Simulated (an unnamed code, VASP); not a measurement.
## Ta3P (P4_2/n): VASP beside the unnamed code

Wanted: the spread between two codes on one cell, functional and k mesh. Of the first pair: The structure shown is the start of the unnamed-code relaxation below; VASP solves that cell, so the two are compared at the walk's first step.

Main program and level: unnamed code; plane waves, with VASP 6.6.1 beside it; PBEsol.

### Step 1. Set-up

The structure is tetragonal, space group P4_2/n (No. 86). Conventional cell: a = 10.149 Å, b = 10.149 Å, c = 5.049 Å, α = 90.00°, β = 90.00°, γ = 90.00°. Nearest to Ta lie 2 P at 2.56 to 2.59 Å and 1 Ta at 2.66 Å. Nearest to Ta lie 4 P at 2.55 to 2.62 Å and 1 Ta at 2.83 Å. Ta has 3 P at 2.54 to 2.99 Å and 7 Ta at 2.83 to 3.01 Å nearest. Nearest to P lie 9 Ta at 2.54 to 2.99 Å. Farther neighbours are not listed.

### Step 2. The unnamed code: relaxation, PBEsol

The unnamed code runs on its PAW soft_1 files.

The two programs are compared at the cell with which this relaxation starts, whose forces are those of its first step.

Contents of input.yaml:

```yaml
crystal:
  lattice:
    - [10.1491171, 0.0, 0.0]
    - [0.0, 10.1491171, 0.0]
    - [0.0, 0.0, 5.0486932]
  atoms:
    - { symbol: Ta, position: [0.91146606, 0.40343694, 0.4822343] }
    - { symbol: Ta, position: [0.09656306, 0.41146606, 0.9822343] }
    - { symbol: Ta, position: [0.90343694, 0.58853394, 0.9822343] }
    - { symbol: Ta, position: [0.08853394, 0.59656306, 0.4822343] }
    - { symbol: Ta, position: [0.58853394, 0.09656306, 0.0177657] }
    - { symbol: Ta, position: [0.40343694, 0.08853394, 0.5177657] }
    - { symbol: Ta, position: [0.59656306, 0.91146606, 0.5177657] }
    - { symbol: Ta, position: [0.41146606, 0.90343694, 0.0177657] }
    - { symbol: Ta, position: [0.85470819, 0.00934475, 0.26188447] }
    - { symbol: Ta, position: [0.49065525, 0.35470819, 0.76188447] }
    - { symbol: Ta, position: [0.50934475, 0.64529181, 0.76188447] }
    - { symbol: Ta, position: [0.14529181, 0.99065525, 0.26188447] }
    - { symbol: Ta, position: [0.64529181, 0.49065525, 0.23811553] }
    - { symbol: Ta, position: [0.00934475, 0.14529181, 0.73811553] }
    - { symbol: Ta, position: [0.99065525, 0.85470819, 0.73811553] }
    - { symbol: Ta, position: [0.35470819, 0.50934475, 0.23811553] }
    - { symbol: Ta, position: [0.80745296, 0.29035518, 0.99242514] }
    - { symbol: Ta, position: [0.20964482, 0.30745296, 0.49242514] }
    - { symbol: Ta, position: [0.79035518, 0.69254704, 0.49242514] }
    - { symbol: Ta, position: [0.19254704, 0.70964482, 0.99242514] }
    - { symbol: Ta, position: [0.69254704, 0.20964482, 0.50757486] }
    - { symbol: Ta, position: [0.29035518, 0.19254704, 0.00757486] }
    - { symbol: Ta, position: [0.70964482, 0.80745296, 0.00757486] }
    - { symbol: Ta, position: [0.30745296, 0.79035518, 0.50757486] }
    - { symbol: P, position: [0.79259169, 0.01883751, 0.7654658] }
    - { symbol: P, position: [0.48116249, 0.29259169, 0.2654658] }
    - { symbol: P, position: [0.51883751, 0.70740831, 0.2654658] }
    - { symbol: P, position: [0.20740831, 0.98116249, 0.7654658] }
    - { symbol: P, position: [0.70740831, 0.48116249, 0.7345342] }
    - { symbol: P, position: [0.01883751, 0.20740831, 0.2345342] }
    - { symbol: P, position: [0.98116249, 0.79259169, 0.2345342] }
    - { symbol: P, position: [0.29259169, 0.51883751, 0.7345342] }
basis:
  ecutwfc: 420
  xc_grid: 2
hamiltonian:
  xc: pbesol
  pseudopotentials: { kind: paw, paw: { folder: soft_1 }, xc_functional: pbe }
kpoints:
  mp_grid: { grid: [4, 4, 8] }
scf:
  occupations: { method: fermi_dirac, width: 0.05 }
  max_iter: 150
output:
  forces: true
  stress: true
relax:
  f_tol: 0.01
  max_steps: 60
  cell: {}
checkpoint:
  write: "../pbesol.run"
  compress: false
  write_wavefunctions: false
  write_every: 100000
```

On the command line:

```
> dft run input.yaml --threads 4 --pin off --max-ram 7536MiB --backend cpu --events-out ev --progress --plain --runs-dir out
```

Numbers of over 12 decimals in the logs are rounded to 6 here.

The program printed:

```text
Engine: dft, aarch64-unknown-linux-gnu
Pseudopotentials: kind: paw
Pseudopotential: Ta, paw, valence charge 13, recommended cutoff 420 eV (normal), soft_1/Ta.paw
Pseudopotential: P, paw, valence charge 5, recommended cutoff 420 eV (normal), soft_1/P.paw
Functional definition: PBEsol
  exchange = pbesol_x
  correlation = pbesol_c
Crystal: 32 atoms, lattice volume = 520.039 Å³
Basis set: ecut = 420 eV, 10149 PW (Γ), exchange–correlation on 144×144×72 points (8 copies of the dense FFT grid, shifted against one another)
Bands: 212, of which v1, the nominal top of the filled ones, is band 176 counted from 1 (175 counted from 0)
Symmetry: 8 space group operations
Space group: P42/n (ITA 86), of the structure as read, at distance tolerance 8.0e-5 Å
k-points: 30 of 128
Non-local potential: Ta, projectors of the file, l = 0: 3, l = 1: 2, l = 2: 2, l = 3: 1
Non-local potential: P, projectors of the file, l = 0: 2, l = 1: 2, l = 2: 1
PAW form: soft (Blöchl's): semilocal exchange-correlation on the pseudo side does not see the compensation charge
PAW frozen core: Ta, regenerated for the run's functional, and the local potential with it (the file was generated under x = pbe(κ = 0.804, μ = 0.219515), c = pbe(β = 0.066725))
PAW frozen core: P, regenerated for the run's functional, and the local potential with it (the file was generated under x = pbe(κ = 0.804, μ = 0.219515), c = pbe(β = 0.066725))
PAW one-centre angular grid: Ta, 590 points (default); XC on 64 Gauss nodes
PAW one-centre angular grid: P, 110 points (default); XC on 64 Gauss nodes
Initial density: superposition of atomic densities (chi_scale 0.1, normalization cell, long waves kept (reshape's long-wave potential 0.08 eV rms))
Initial wavefunctions: pseudopotential atomic-orbital guess
Functional: x = pbesol(κ = 0.804, μ = 0.123457), c = pbesol(β = 0.046)
SCF iter   1: F=—  HF=-241327.305503 eV  |F-HF|=—  |Δ(HF+E_count)|=         —  Δρ=5.08e-2  dr2=4.98e1  ethr=3.10e-3  ⟨swp⟩=6.6  Hψ=25485  notcnv=0  defer=200
preconditioner: auto → Kerker (q_TF=auto, 2.556 Å⁻¹)  [metal: Δε(μ)=0.006 eV  Ē_g=5.878 eV  σ=0.050 eV  W_gap=0.03  n_scr=148 (ndim 8)  ℏωp=20.6 eV  f_vac=0.000  D(μ)=16.09/eV (n_scr^D=118)]
SCF iter   2: F=—  HF=-241321.918673 eV  |F-HF|=—  |Δ(HF+E_count)|=    5.39e0  Δρ=2.93e-2  dr2=1.17e1  ethr=3.10e-3  ⟨swp⟩=2.0  Hψ=8574  notcnv=0  defer=525
SCF iter   3: F=—  HF=-241319.496079 eV  |F-HF|=—  |Δ(HF+E_count)|=    2.42e0  Δρ=6.38e-3  dr2=7.96e-1  ethr=3.10e-3  ⟨swp⟩=2.0  Hψ=7720  notcnv=0  defer=525
SCF iter   4: F=—  HF=-241319.340375 eV  |F-HF|=—  |Δ(HF+E_count)|=   1.56e-1  Δρ=1.44e-3  dr2=1.72e-2  ethr=2.26e-4  ⟨swp⟩=3.1  Hψ=9223  notcnv=0  defer=471
SCF iter   5: F=—  HF=-241319.336135 eV  |F-HF|=—  |Δ(HF+E_count)|=   4.24e-3  Δρ=4.60e-4  dr2=3.28e-3  ethr=4.90e-6  ⟨swp⟩=2.0  Hψ=8290  notcnv=0  defer=471
SCF iter   6: F=—  HF=-241319.335667 eV  |F-HF|=—  |Δ(HF+E_count)|=   4.68e-4  Δρ=1.35e-4  dr2=2.48e-4  ethr=9.33e-7  ⟨swp⟩=2.0  Hψ=8024  notcnv=0  defer=471
SCF iter   7: F=—  HF=-241319.335623 eV  |F-HF|=—  |Δ(HF+E_count)|=   4.37e-5  Δρ=3.38e-5  dr2=9.02e-6  ethr=7.05e-8  ⟨swp⟩=2.0  Hψ=8142  notcnv=0  defer=471
SCF iter   8: F=—  HF=-241319.336277 eV  |F-HF|=—  |Δ(HF+E_count)|=   6.54e-4  Δρ=7.28e-6  dr2=5.00e-7  ethr=2.56e-9  ⟨swp⟩=2.0  Hψ=8614  notcnv=0  defer=471
SCF iter   9: F=-241319.336277 eV  HF=-241319.336277 eV  |F-HF|=8.12e-9  |Δ(HF+E_count)|=   8.50e-8  Δρ=1.43e-6  dr2=1.43e-8  ethr=2.84e-11  ⟨swp⟩=4.0  Hψ=19231  notcnv=0
SCF 1 converged in 9 iterations: F = -241319.336277 eV  dr2 = 1.43e-8
  greatest PAW one-centre occupation: 0.999 electrons in one spin orbital (limit 2), on the Ta atom at site 7 (counted from 0), in its partial waves of l = 0
relax step   1: F+E_penalty+E_count = -241319.33627719 eV  Δ(F+E_penalty+E_count) = +0.000e0 eV  max|allowed force component| = 5.326e-2 eV/Å  Δτ_max = 0.0000 Å  P = -4.109 GPa  Ω = 520.039 Å³  (9 SCF iters, dr2 threshold 1.00e-7 eV, accepted)
[...]
relax step   6: F+E_penalty+E_count = -241319.48248494 eV  Δ(F+E_penalty+E_count) = -2.121e-4 eV  max|allowed force component| = 2.668e-3 eV/Å  Δτ_max = 0.0008 Å  P = -0.001 GPa  Ω = 511.009 Å³  energy of the carried Pulay correction = +1.849e-3 eV  (5 SCF iters, dr2 threshold 3.62e-8 eV, accepted)
[...]
relax step   7: F+E_penalty+E_count = -241319.48066845 eV  Δ(F+E_penalty+E_count) = +1.816e-3 eV  max|allowed force component| = 2.667e-3 eV/Å  Δτ_max = 0.0000 Å  P = -0.001 GPa  Ω = 511.009 Å³  stress off target by 1.36e-3 GPa  SCF on the basis re-selected at this cell (its energy is not comparable with the rows above)  (4 SCF iters)
basis re-selected at this cell: Δ(F+E_penalty+E_count) = +1.816e-3 eV, ΔP = -0.001 GPa vs the last step (what re-selecting the basis moved, of the pressure what is left beyond the Pulay correction that the steps carried, after the strain that the cell walked since its last selection, with what the two solves' SCF thresholds leave and, on support functions, any second-order correction that the steps lacked; it is no m [...]
SCF converged after 4 iterations
Free energy (F): -241319.480668 eV
Harris-Foulkes:  -241319.480668 eV  (|F-HF|=2.91e-11)
Internal energy: -241319.324385 eV  (E = F + TS)
E sigma→0 (E₀):  -241319.402527 eV
Entropy (-TS):   -0.156283 eV (-4.884 meV/atom)
Fermi energy:    18.691125 eV
--- Per-component energies (eV) ---
  E_band       = -2224.136343
  E_kinetic    = 10055.459329
  E_local      = -13763.491565  (includes V_loc(G=0)·N_el)
  E_nonlocal   = 41.980394
  E_hartree    = 5082.069326
  E_xc         = -8264.405080
  E_vxc        = -6138.563797  (∫ρ·V_xc dr)
  E_paw        = -200699.238556  (= ΣΔE_a)
  E_vpaw       = -2583.661066  (= ΣTr[D̂ρ^β])
  E_aug_tail   = 0.002333  (compensation charges beyond the density's cutoff)
  E_ewald      = -33777.198444
  E_core_change = 5.497876  (= ΣΔE_core)
  E_smearing   = -0.156283  (= −TS)
  E_closure    = -0.000000  (closes the sum)
  Σ components = -241319.480668   (vs F -241319.480668, Δ=0.00e0)
--- Forces (eV/Å), atoms counted from 1 ---
  atom   1  Ta    -0.00054520     0.00027746    -0.00084992
  atom   2  Ta    -0.00027746    -0.00054520    -0.00084992
  atom   3  Ta     0.00027746     0.00054520    -0.00084992
  atom   4  Ta     0.00054520    -0.00027746    -0.00084992
  atom   5  Ta     0.00054520    -0.00027746     0.00084992
  atom   6  Ta     0.00027746     0.00054520     0.00084992
  atom   7  Ta    -0.00027746    -0.00054520     0.00084992
  atom   8  Ta    -0.00054520     0.00027746     0.00084992
  atom   9  Ta    -0.00104257     0.00062794     0.00063805
  atom  10  Ta    -0.00062794    -0.00104257     0.00063805
  atom  11  Ta     0.00062794     0.00104257     0.00063805
  atom  12  Ta     0.00104257    -0.00062794     0.00063805
  atom  13  Ta     0.00104257    -0.00062794    -0.00063805
  atom  14  Ta     0.00062794     0.00104257    -0.00063805
  atom  15  Ta    -0.00062794    -0.00104257    -0.00063805
  atom  16  Ta    -0.00104257     0.00062794    -0.00063805
  atom  17  Ta    -0.00028574     0.00019998    -0.00116818
  atom  18  Ta    -0.00019998    -0.00028574    -0.00116818
  atom  19  Ta     0.00019998     0.00028574    -0.00116818
  atom  20  Ta     0.00028574    -0.00019998    -0.00116818
  atom  21  Ta     0.00028574    -0.00019998     0.00116818
  atom  22  Ta     0.00019998     0.00028574     0.00116818
  atom  23  Ta    -0.00019998    -0.00028574     0.00116818
  atom  24  Ta    -0.00028574     0.00019998     0.00116818
  atom  25  P     -0.00072340     0.00028109    -0.00266739
  atom  26  P     -0.00028109    -0.00072340    -0.00266739
  atom  27  P      0.00028109     0.00072340    -0.00266739
  atom  28  P      0.00072340    -0.00028109    -0.00266739
  atom  29  P      0.00072340    -0.00028109     0.00266739
  atom  30  P      0.00028109     0.00072340     0.00266739
  atom  31  P     -0.00028109    -0.00072340     0.00266739
  atom  32  P     -0.00072340     0.00028109     0.00266739
  max |Σ_I F_I| component: 1.97e-17 eV/Å
--- Stress (GPa, compression-positive) ---
       -0.001364       0.000000       0.000000
       -0.000000      -0.001364       0.000000
        0.000000       0.000000      -0.000920
  P = ⅓ Tr σ = -0.0012 GPa (-0.012 kbar)
--- Relaxed structure (6 steps of the walk, 5 accepted, 1 SCFs on fresh bases) ---
  F+E_penalty+E_count = -241319.48066845 eV   max|allowed force component| = 2.667e-3 eV/Å   (the final SCF, on the basis selected at the relaxed cell)
  cell:  # Å, volume = 511.0094 Å³
    - [10.107687, 0, 0.0]
    - [0, 10.107687, 0.0]
    - [0.0, 0.0, 5.001788]
  atoms:
    - { symbol: Ta, position: [0.909385, 0.405570, 0.492357] }
    - { symbol: Ta, position: [0.094430, 0.409385, 0.992357] }
    - { symbol: Ta, position: [0.905570, 0.590615, 0.992357] }
    - { symbol: Ta, position: [0.090615, 0.594430, 0.492357] }
    - { symbol: Ta, position: [0.590615, 0.094430, 0.00764341] }
    - { symbol: Ta, position: [0.405570, 0.090615, 0.507643] }
    - { symbol: Ta, position: [0.594430, 0.909385, 0.507643] }
    - { symbol: Ta, position: [0.409385, 0.905570, 0.00764341] }
    - { symbol: Ta, position: [0.854191, 0.00406954, 0.255418] }
    - { symbol: Ta, position: [0.495930, 0.354191, 0.755418] }
    - { symbol: Ta, position: [0.504070, 0.645809, 0.755418] }
    - { symbol: Ta, position: [0.145809, 0.995930, 0.255418] }
    - { symbol: Ta, position: [0.645809, 0.495930, 0.244582] }
    - { symbol: Ta, position: [0.00406954, 0.145809, 0.744582] }
    - { symbol: Ta, position: [0.995930, 0.854191, 0.744582] }
    - { symbol: Ta, position: [0.354191, 0.504070, 0.244582] }
    - { symbol: Ta, position: [0.802715, 0.294846, 0.996972] }
    - { symbol: Ta, position: [0.205154, 0.302715, 0.496972] }
    - { symbol: Ta, position: [0.794846, 0.697285, 0.496972] }
    - { symbol: Ta, position: [0.197285, 0.705154, 0.996972] }
    - { symbol: Ta, position: [0.697285, 0.205154, 0.503028] }
    - { symbol: Ta, position: [0.294846, 0.197285, 0.00302765] }
    - { symbol: Ta, position: [0.705154, 0.802715, 0.00302765] }
    - { symbol: Ta, position: [0.302715, 0.794846, 0.503028] }
    - { symbol: P, position: [0.792640, 0.00860905, 0.756882] }
    - { symbol: P, position: [0.491391, 0.292640, 0.256882] }
    - { symbol: P, position: [0.508609, 0.707360, 0.256882] }
    - { symbol: P, position: [0.207360, 0.991391, 0.756882] }
    - { symbol: P, position: [0.707360, 0.491391, 0.743118] }
    - { symbol: P, position: [0.00860905, 0.207360, 0.243118] }
    - { symbol: P, position: [0.991391, 0.792640, 0.243118] }
    - { symbol: P, position: [0.292640, 0.508609, 0.743118] }
```

Elapsed: 7.9 min, on 4 threads of Arm Neoverse V1, shared host; peak memory 3.7 GiB.

### Step 3. VASP: single point, PBEsol, start cell, pair 1

The same cell, functional, mesh and smearing now go to VASP, with its own data sets.

Lines of VASP's logs that name or quote its potential files are left out.

Contents of INCAR:

```
SYSTEM = Ta3P
PREC = Accurate
ENCUT = 400
EDIFF = 1E-06
NELM = 120
ISMEAR = -1
SIGMA = 0.05
LREAL = Auto
ALGO = Normal
GGA = PS
NBANDS = 176
LASPH = .TRUE.
LORBIT = 11
LWAVE = .FALSE.
LCHARG = .FALSE.
ISIF = 2
GGA_COMPAT = .FALSE.
KPAR = 4
```

Contents of POSCAR:

```
Ta3P
1.0
   10.1491170000      0.0000000000      0.0000000000
    0.0000000000     10.1491170000      0.0000000000
    0.0000000000      0.0000000000      5.0486930000
Ta P
24 8
Direct
    0.9114660664      0.4034368950      0.4822343129
    0.0965630557      0.4114660172      0.9822343129
    0.9034369444      0.5885338843      0.9822343129
    0.0885339336      0.5965630064      0.4822343129
    0.5885339335      0.0965630064      0.0177656871
    0.4034369444      0.0885338843      0.5177656871
    0.5965630556      0.9114660172      0.5177656871
    0.4114660664      0.9034368950      0.0177656871
    0.8547081978      0.0093447045      0.2618844620
    0.4906552462      0.3547081485      0.7618844620
    0.5093447538      0.6452917529      0.7618844620
    0.1452918022      0.9906551969      0.2618844620
    0.6452918022      0.4906551969      0.2381155380
    0.0093447538      0.1452917529      0.7381155380
    0.9906552462      0.8547081485      0.7381155380
    0.3547081978      0.5093447045      0.2381155380
    0.8074529784      0.2903551362      0.9924251188
    0.2096448145      0.3074529292      0.4924251188
    0.7903551855      0.6925469723      0.4924251188
    0.1925470216      0.7096447652      0.9924251188
    0.6925470215      0.2096447652      0.5075748812
    0.2903551856      0.1925469722      0.0075748813
    0.7096448145      0.8074529292      0.0075748813
    0.3074529785      0.7903551362      0.5075748812
    0.7925916855      0.0188374762      0.7654657849
    0.4811624746      0.2925916362      0.2654657849
    0.5188375254      0.7074082652      0.2654657849
    0.2074083145      0.9811624252      0.7654657849
    0.7074083144      0.4811624252      0.7345342151
    0.0188375255      0.2074082652      0.2345342151
    0.9811624746      0.7925916363      0.2345342151
    0.2925916856      0.5188374762      0.7345342151
```

Contents of KPOINTS:

```
Automatic mesh
0
Gamma
4 4 8
0 0 0
```

PAW data sets: Ta_pv and P (PBE family, release 64).

On the command line:

```
> mpirun -np 4 vasp_std
```

The program printed:

```text
[banner, memory and clock lines left out]
running    4 mpi-ranks, on    1 nodes
[...]
|                                                                             |
|               ----> ADVICE to this user running VASP <----                  |
|                                                                             |
|     You enforced a specific xc type in the INCAR file but a different       |
|     [... a line on the potential file left out ...]
|     I HOPE YOU KNOW WHAT YOU ARE DOING!                                     |
|                                                                             |

 LDA part: xc-table for (Slater+PW92), standard interpolation
 POSCAR, INCAR and KPOINTS ok, starting setup
[...]
entering main loop
       N       E                     dE             d eps       ncg     rms          rms(c)
DAV:   1     0.287431600695E+04    0.28743E+04   -0.14166E+05 10712   0.147E+03
DAV:   2    -0.175232449069E+03   -0.30495E+04   -0.29646E+04 11360   0.474E+02
DAV:   3    -0.376619216441E+03   -0.20139E+03   -0.19289E+03 13440   0.103E+02
DAV:   4    -0.384233374878E+03   -0.76142E+01   -0.73961E+01 12504   0.170E+01
[...]
DAV:  14    -0.368330405948E+03    0.80213E-05   -0.95246E-05 12160   0.307E-02    0.218E-02
DAV:  15    -0.368330403747E+03    0.22009E-05   -0.15705E-05 12000   0.145E-02    0.605E-03
DAV:  16    -0.368330403578E+03    0.16944E-06   -0.14719E-06  6896   0.363E-03
   1 F= -.36833040E+03 E0= -.36825248E+03  d E =-.155849E+00
```

Parts of OUTCAR (step 3):

```text
  Total      -12.6537839    -12.6537839    -13.0487670     -0.0000007      0.0000000      0.0000000
  in kB      -38.9848182    -38.9848182    -40.2017149     -0.0000021      0.0000000      0.0000000
  external PRESSURE =     -39.3904504 kB  Pullay stress =       0.0000000 kB

 POSITION                                       TOTAL-FORCE (eV/Angst)
 -----------------------------------------------------------------------------------
      9.25058      4.09453      2.43465         0.005056     -0.023233      0.005967
      0.98003      4.17602      4.95900         0.023233      0.005056      0.005967
      9.16909      5.97310      4.95900        -0.023233     -0.005056      0.005967
      0.89854      6.05459      2.43465        -0.005056      0.023233      0.005967
      5.97310      0.98003      0.08969        -0.005056      0.023233     -0.005967
      4.09453      0.89854      2.61404        -0.023233     -0.005056     -0.005967
      6.05459      9.25058      2.61404         0.023233      0.005056     -0.005967
      4.17602      9.16909      0.08969         0.005056     -0.023233     -0.005967
      8.67453      0.09484      1.32217        -0.044472     -0.001454     -0.002960
      4.97972      3.59997      3.84652         0.001454     -0.044472     -0.002960
      5.16940      6.54914      3.84652        -0.001454      0.044472     -0.002960
      1.47458     10.05428      1.32217         0.044472      0.001454     -0.002960
      6.54914      4.97972      1.20217         0.044472      0.001454      0.002960
      0.09484      1.47458      3.72652        -0.001454      0.044472      0.002960
[...]
-----------------------------------------------------------------------------------
    total drift:                                0.000148      0.001165     -0.000000

  FREE ENERGIE OF THE ION-ELECTRON SYSTEM (eV)
  ---------------------------------------------------
  free  energy   TOTEN  =      -368.3304035780 eV

  energy  without entropy=     -368.1745542414  energy(sigma->0) =     -368.25247891

[... 2 further parts left out ...]
[key lines of the parts left out:]
E-fermi :   7.2518
```

The run ends at a pressure of -3.94 GPa, with forces up to 0.060 eV/Å.

### Step 4. Differences

Known differences besides the potentials themselves: the data sets hold 352 valence electrons in the unnamed code (on its PAW soft_1 files) and 304 in VASP; the cutoff is 420 eV in the unnamed code and 400 eV in VASP (PREC = Accurate, projectors in real space); the unnamed code makes its cores anew for this functional, VASP keeps those of its PBE data sets. Total energies have different zeros and are not compared.

Forces on 10 of the 32 atoms, those with the largest forces and the largest differences (eV/Å; atoms numbered as in POSCAR):

| atom | unnamed code x, y, z | VASP x, y, z |
| --- | --- | --- |
| Ta14 | -0.003, 0.037, 0.004 | -0.001, 0.044, 0.003 |
| Ta15 | 0.003, -0.037, 0.004 | 0.001, -0.044, 0.003 |
| Ta16 | -0.037, -0.003, 0.004 | -0.044, -0.001, 0.003 |
| Ta18 | 0.006, -0.023, 0.053 | 0.006, -0.024, 0.054 |
| Ta19 | -0.006, 0.023, 0.053 | -0.006, 0.024, 0.054 |
| Ta20 | 0.023, 0.006, 0.053 | 0.024, 0.006, 0.054 |
| Ta21 | 0.023, 0.006, -0.053 | 0.024, 0.006, -0.054 |
| Ta22 | -0.006, 0.023, -0.053 | -0.006, 0.024, -0.054 |
| Ta23 | 0.006, -0.023, -0.053 | 0.006, -0.024, -0.054 |
| Ta24 | -0.023, -0.006, -0.053 | -0.024, -0.006, -0.054 |

The forces differ by 2.6 meV/Å r.m.s., which is 9.3 % of the r.m.s. force of 0.028 eV/Å (both taken over all components).

(Continued in part 2 of 2.)

[Lines on the potential files, build, host, timing and source positions are cut from VASP's logs without a mark.]

[Logs are printed without paths, hosts, clocks, repeated set-up lines and the standing remarks that a program may print on its own settings, such as how far it seeks lower states.]

[Hosts, paths, dates, database ids (printed as entryN), source tags and the programs' standing remarks are cut or masked in the printed files.]

[VASP runs that did not converge can be left out without a line of their own.]
